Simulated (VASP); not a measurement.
# Be3N2 (R3m) in VASP: notebook

The runs below take Be3N2 through single point, with PBEsol.

Program: VASP 6.6.1. These are calculated values, not measurements. Logs are shortened: lines on timing, memory, paths and dates and some standing lists are left out, and cuts for length are marked.

## Step 1: The cell of the first run

Symmetry: R3m, No. 160, trigonal system. The conventional cell has a = 2.840 Å, b = 2.840 Å, c = 14.599 Å, α = 90.00°, β = 90.00°, γ = 120.00°. Within 2.3 Å of Be (site symmetry 3m) lie 4 N at 1.65 to 2.20 Å and 3 Be at 2.23 Å. Within 2.3 Å of Be (site symmetry 3m) lie 4 N at 1.66 to 1.84 Å and 3 Be at 2.24 Å. Be (site symmetry 3m) has 4 N at 1.68 to 1.78 Å and 6 Be at 2.23 to 2.24 Å within 2.3 Å. Within 2.2 Å of N (site symmetry 3m) lie 5 Be at 1.65 to 1.68 Å. Within 2.4 Å of N (site symmetry 3m) lie 7 Be at 1.78 to 2.20 Å.

## Step 2: Single point, PBEsol

INCAR reads:

```
SYSTEM = Be3N2
ALGO = Normal ; EDIFF = 1E-7
ENCUT = 520 ; GGA = PS
ISIF = 2 ; ISMEAR = 0
LASPH = .True. ; LCHARG = .False.
LREAL = .False. ; LWAVE = .False.
NBANDS = 16 ; NELM = 60
PREC = Accurate ; SIGMA = 0.01
```

KPOINTS reads:

```
k-points
0
Gamma
  8 8 8
  0 0 0
```

POSCAR reads:

```
Be3N2
1.0
    1.4198050000      0.8197250000      4.8662160000
   -1.4198050000      0.8197250000      4.8662160000
    0.0000000000     -1.6394500000      4.8662160000
Be N
3 2
Direct
    0.8590010000      0.8590010000      0.8590010000
    0.3176950000      0.3176950000      0.3176950000
    0.0888070000      0.0888070000      0.0888070000
    0.2041630000      0.2041630000      0.2041630000
    0.7084350000      0.7084350000      0.7084350000
```

Potentials or basis: VASP PAW PBE potentials, release 64 (Be, N).

Run with:

```
cat potpaw_PBE.64/Be/POTCAR potpaw_PBE.64/N/POTCAR > POTCAR
mpirun -np 1 vasp_std > vasp.out
```

OUTCAR:

```text
SYSTEM = Be3N2
   EDIFF = 1E-7
   ENCUT = 520
   GGA = PS
   ISIF = 2
   ISMEAR = 0
   LASPH = .True.
   LREAL = .False.
   NELM = 60
   PREC = Accurate

 ion  position               nearest neighbor table
   1  0.859  0.859  0.859-   4 1.65   4 1.65   4 1.65   3 2.23   3 2.23   3 2.23
   2  0.318  0.318  0.318-   4 1.66   5 1.84   5 1.84   5 1.84   3 2.24   3 2.24   3 2.24
   3  0.089  0.089  0.089-   4 1.68   5 1.78   5 1.78   5 1.78   1 2.23   1 2.23   1 2.23   2 2.24
                             2 2.24   2 2.24
   4  0.204  0.204  0.204-   1 1.65   1 1.65   1 1.65   2 1.66   3 1.68
   5  0.708  0.708  0.708-   3 1.78   3 1.78   3 1.78   2 1.84   2 1.84   2 1.84

  LATTYP: Found a trigonal (rhomboedric) cell.
 ALAT       =     5.1349638239
 COS(alpha) =     0.8470981383

  Lattice vectors:

 A1 = (   1.4198050000,   0.8197250000,   4.8662160000)
 A2 = (  -1.4198050000,   0.8197250000,   4.8662160000)
 A3 = (   0.0000000000,  -1.6394500000,   4.8662160000)

Analysis of symmetry for initial positions (statically):
=====================================================================
 Subroutine PRICEL returns:
 Original cell was already a primitive cell.

 Routine SETGRP: Setting up the symmetry group for a
 trigonal (rhombohedral) supercell.

 Subroutine GETGRP returns: Found  6 space group operations
 (whereof  6 operations were pure point group operations)
 out of a pool of 12 trial point group operations.

The static configuration has the point symmetry C_3v.

Analysis of symmetry for dynamics (positions and initial velocities):
=====================================================================
 Subroutine PRICEL returns:
 Original cell was already a primitive cell.

 Routine SETGRP: Setting up the symmetry group for a
 trigonal (rhombohedral) supercell.

 Subroutine GETGRP returns: Found  6 space group operations
 (whereof  6 operations were pure point group operations)
 out of a pool of 12 trial point group operations.

The dynamic configuration has the point symmetry C_3v.

 Subroutine INISYM returns: Found  6 space group operations
 (whereof  6 operations are pure point group operations),
 and found     1 'primitive' translations

----------------------------------------------------------------------------------------

                                     Primitive cell

  volume of cell :      33.9813

  direct lattice vectors                    reciprocal lattice vectors
     1.419805000  0.819725000  4.866216000     0.352161036  0.203320219  0.068499494
    -1.419805000  0.819725000  4.866216000    -0.352161036  0.203320219  0.068499494
     0.000000000 -1.639450000  4.866216000     0.000000000 -0.406640438  0.068499494

  length of vectors
     5.134963824  5.134963824  5.134963920     0.412369601  0.412369601  0.412369527

  position of ions in fractional coordinates (direct lattice)
     0.859001000  0.859001000  0.859001000
     0.317695000  0.317695000  0.317695000
     0.088807000  0.088807000  0.088807000
     0.204163000  0.204163000  0.204163000
     0.708435000  0.708435000  0.708435000

  ion indices of the primitive-cell ions
   primitive index   ion index
                 1           1
                 2           2
                 3           3
                 4           4
                 5           5

----------------------------------------------------------------------------------------

 KPOINTS: k-points

Automatic generation of k-mesh.
 Grid dimensions read from file:
 generate k-points for:    8    8    8

 Generating k-lattice:

  Cartesian coordinates                     Fractional coordinates (reciprocal lattice)
     0.044020130  0.025415027  0.008562437     0.125000000  0.000000000  0.000000000
    -0.044020130  0.025415027  0.008562437     0.000000000  0.125000000  0.000000000
     0.000000000 -0.050830055  0.008562437     0.000000000  0.000000000  0.125000000

  Length of vectors
     0.051546200  0.051546200  0.051546191

  Shift w.r.t. Gamma in fractional coordinates (k-lattice)
     0.000000000  0.000000000  0.000000000

 Subroutine IBZKPT returns following result:
 ===========================================

 Found     65 irreducible k-points:

 Following reciprocal coordinates:
            Coordinates               Weight
  0.000000  0.000000  0.000000      1.000000
  0.125000  0.000000  0.000000      6.000000
  0.250000  0.000000  0.000000      6.000000
  0.375000  0.000000  0.000000      6.000000
  0.500000  0.000000  0.000000      3.000000
  0.125000  0.125000  0.000000      6.000000
[... 16 lines left out ...]
  0.250000  0.125000  0.125000      6.000000
  0.375000  0.125000  0.125000      6.000000
 [... further k-points ...]
   k-points           NKPTS =     65   k-points in BZ     NKDIM =     65   number of bands    NBANDS=     16
   number of dos      NEDOS =    301   number of ions     NIONS =      5
   total plane-waves  NPLWV =  64000
   dimension x,y,z NGX =    40 NGY =   40 NGZ =   40
   dimension x,y,z NGXF=    80 NGYF=   80 NGZF=   80
   ions per type =               3   2
   NGX,Y,Z   is equivalent  to a cutoff of  12.95, 12.95, 12.95 a.u.
   NGXF,Y,Z  is equivalent  to a cutoff of  25.90, 25.90, 25.90 a.u.
 SYSTEM =  Be3N2
   PREC   = accura    normal or accurate (medium, high low for compatibility)
   ISTART =      0    job   : 0-new  1-cont  2-samecut
   ICHARG =      2    charge: 1-file 2-atom 10-const
   ISPIN  =      1    spin polarized calculation?
   LNONCOLLINEAR =      F non collinear calculations
   LSORBIT =      F    spin-orbit coupling
   LASPH  =      T    aspherical Exc in radial PAW
   ENCUT  =  520.0 eV  38.22 Ry    6.18 a.u.   9.55  9.55  9.55*2*pi/ulx,y,z
   NELM   =     60;   NELMIN=  2; NELMDL= -5     # of ELM steps
   EDIFF  = 0.1E-06   stopping-criterion for ELM
   LREAL  =      F    real-space projection
   EDIFFG = 0.1E-05   stopping-criterion for IOM
   NSW    =      0    number of steps for IOM
   IBRION =     -1    ionic relax: 0-MD 1-quasi-New 2-CG
   NFREE  =      0    steps in history (QN), initial steepest desc. (CG)
   ISIF   =      2    stress and relaxation
   ISYM   =      2    0-nonsym 1-usesym 2-fastsym
   POTIM  = 0.5000    time-step for ionic-motion
   TEBEG  =    0.0;   TEEND  =   0.0 temperature during run
   PSTRESS=    0.0 pullay stress
   NELECT =      16.0000    total number of electrons
   NUPDOWN=      -1.0000    fix difference up-down
   EMIN   =  10.00;   EMAX   =-10.00  energy-range for DOS
   EFERMI =   0.00;   METHOD = LEGACY
   ISMEAR =     0;   SIGMA  =   0.01  broadening in eV -4-tet -1-fermi 0-gaus
   EFERMI_NEDOS =   21; number of points for ismear=-14 and -15
   IALGO  =     38    algorithm
   IMIX   =      4    mixing-type and parameters
     AMIX     =   0.40;   BMIX     =  1.00
     AMIX_MAG =   1.60;   BMIX_MAG =  1.00
  volume/ion in A,a.u.               =       6.80        45.86
  Fermi-wavevector in a.u.,A,eV,Ry     =   1.273606  2.406766 22.069622  1.622071
  Thomas-Fermi vector in A             =   2.406420
   LORBIT       =      0    0 simple, 1 ext, 2 COOP (PROOUT), +10 PAW based schemes
   GGA     = PS    functional components
   LHFCALC =     F    Hartree Fock is set to
   AEXX    =    0.0000 exact exchange contribution
   IVDW    =     0    specifies the selected vdW correction
   LEPSILON=     F    determine dielectric tensor
   LRPA    =     F    only Hartree local field effects (RPA)
 non-spin polarized calculation
 Gauss-broadening in eV      SIGMA  =   0.01
  energy-cutoff  :      520.00
  volume of cell :       33.98
 maximum number of plane-waves:       927
 NGX is ok and might be reduce to    40
   NGX = 19   NGY = 19   NGZ = 19

 number of electron      15.9999999 magnetization

 Free energy of the ion-electron system (eV)
  ---------------------------------------------------
  ext. energy  EPLUGINS =         0.00000000
  ---------------------------------------------------
  free energy    TOTEN  =       -34.70496018 eV

  energy without entropy =      -34.70496018  energy(sigma->0) =      -34.70496018

 E-fermi :   5.9665     XC(G=0): -11.5318

 val. band max:        5.8874988623   @ k =   0.0000   0.0000   0.0000
 cond. band min:       8.5205754355   @ k =   0.5000   0.5000   0.0000
 fundamental gap:      2.6330765731
 Fermi energy:         5.9665085547

 k-point     1 :       0.0000    0.0000    0.0000
  band No.  band energies     occupation
      1     -10.5524      2.00000
      2      -8.3309      2.00000
      3      -1.7615      2.00000
      4       4.6883      2.00000
      5       4.6883      2.00000
      6       5.4306      2.00000
[... 8 lines left out ...]
     15      17.4663      0.00000
     16      18.2886      0.00000

 k-point     2 :       0.1250    0.0000    0.0000
  band No.  band energies     occupation
      1     -10.3258      2.00000
      2      -8.2005      2.00000
      3      -1.4713      2.00000
      4       3.6297      2.00000
      5       4.3480      2.00000
      6       4.8820      2.00000
[... 8 lines left out ...]
     15      18.1832      0.00000
     16      19.6021      0.00000

 k-point     3 :       0.2500    0.0000    0.0000
  band No.  band energies     occupation
      1      -9.6806      2.00000
      2      -7.8716      2.00000
      3      -0.6674      2.00000
      4       1.5326      2.00000
      5       3.0207      2.00000
      6       3.6544      2.00000
[... 8 lines left out ...]
     15      18.8249      0.00000
     16      19.3265      0.00000
[... 362 lines left out ...]
 k-point    23 :       0.2500    0.1250    0.1250
  band No.  band energies     occupation
      1     -10.2503      2.00000
      2      -8.3692      2.00000
      3      -1.1130      2.00000
      4       3.5430      2.00000
      5       4.4741      2.00000
      6       4.6117      2.00000
[... 8 lines left out ...]
     15      18.2598      0.00000
     16      19.3916      0.00000

 k-point    24 :       0.3750    0.1250    0.1250
  band No.  band energies     occupation
      1      -9.5839      2.00000
      2      -8.0569      2.00000
      3      -0.3322      2.00000
      4       1.5361      2.00000
      5       3.1054      2.00000
      6       3.7480      2.00000
[... 8 lines left out ...]
     15      18.7383      0.00000
     16      18.9929      0.00000

 [... further k-points ...]

------------------------ aborting loop because EDIFF is reached ----------------------------------------

  FORCE on cell =-STRESS in cart. coord.  units (eV):
  Direction    XX          YY          ZZ          XY          YZ          ZX
  --------------------------------------------------------------------------------------
  -------------------------------------------------------------------------------------
  Total       -0.1133818     -0.1133818     -0.2080481      0.0000000     -0.0000000      0.0000000
  in kB       -5.3458193     -5.3458220     -9.8092288      0.0000000     -0.0000000      0.0000000
  external PRESSURE =      -6.8336234 kB  Pullay stress =       0.0000000 kB

 VOLUME and BASIS-vectors are now :
 -----------------------------------------------------------------------------
  energy-cutoff  :      520.00
  volume of cell :       33.98
      direct lattice vectors                 reciprocal lattice vectors
     1.419805000  0.819725000  4.866216000     0.352161036  0.203320219  0.068499494
    -1.419805000  0.819725000  4.866216000    -0.352161036  0.203320219  0.068499494
     0.000000000 -1.639450000  4.866216000     0.000000000 -0.406640438  0.068499494

 POSITION                                       TOTAL-FORCE (eV/Angst)
 -----------------------------------------------------------------------------------
      0.00000      0.00000     12.54025         0.000000      0.000000      0.005158
      0.00000      0.00000      4.63792         0.000000     -0.000000     -0.039481
      0.00000      0.00000      1.29646         0.000000     -0.000000      0.030422
      0.00000      0.00000      2.98050         0.000000      0.000000      0.007184
      0.00000      0.00000     10.34219         0.000000      0.000000     -0.003284
 -----------------------------------------------------------------------------------
    total drift:                                0.000000     -0.000010      0.000066

  FREE ENERGIE OF THE ION-ELECTRON SYSTEM (eV)
  ---------------------------------------------------
  free  energy   TOTEN  =       -34.7049601778 eV

  energy  without entropy=      -34.7049601778  energy(sigma->0) =      -34.70496018
```

It took 78 s on 1 thread of AMD EPYC 7R13 (Zen 3), shared host; peak memory 0.2 GiB.

Results:

```yaml
Free_energy: -34.7050 eV
Pressure: -0.7 GPa
Largest_force: 0.039 eV/Å
Band_gap_on_the_k_mesh: 2.63 eV (least direct gap 3.70 eV)
```

Forces on the atoms (eV/Å):
```
Be   0.000  0.000  0.005
Be   0.000  0.000 -0.039
Be   0.000  0.000  0.030
N    0.000  0.000  0.007
N    0.000  0.000 -0.003
```

Levels at points of the mesh, in eV from the valence-band top:
```tsv
k point	band 5	band 6	band 7	band 8	band 9	band 10	band 11	band 12
(0.00, 0.00, 0.00)	-1.20	-0.46	0.00	0.00	5.95	7.74	8.26	8.26
(0.50, 0.00, 0.00)	-3.72	-3.11	-3.01	-2.10	5.39	6.52	10.22	10.38
(0.50, 0.50, 0.00)	-3.51	-3.51	-1.34	-1.07	2.63	7.58	8.76	9.53
(0.50, 0.50, 0.50)	-0.98	-0.98	-0.34	-0.34	6.88	8.72	9.03	9.03
```

Caveat: the PAW data sets were made with another functional, which shifts forces and pressure a little. A k mesh can miss the band edges.

(Part 1 of 2 ends here.)
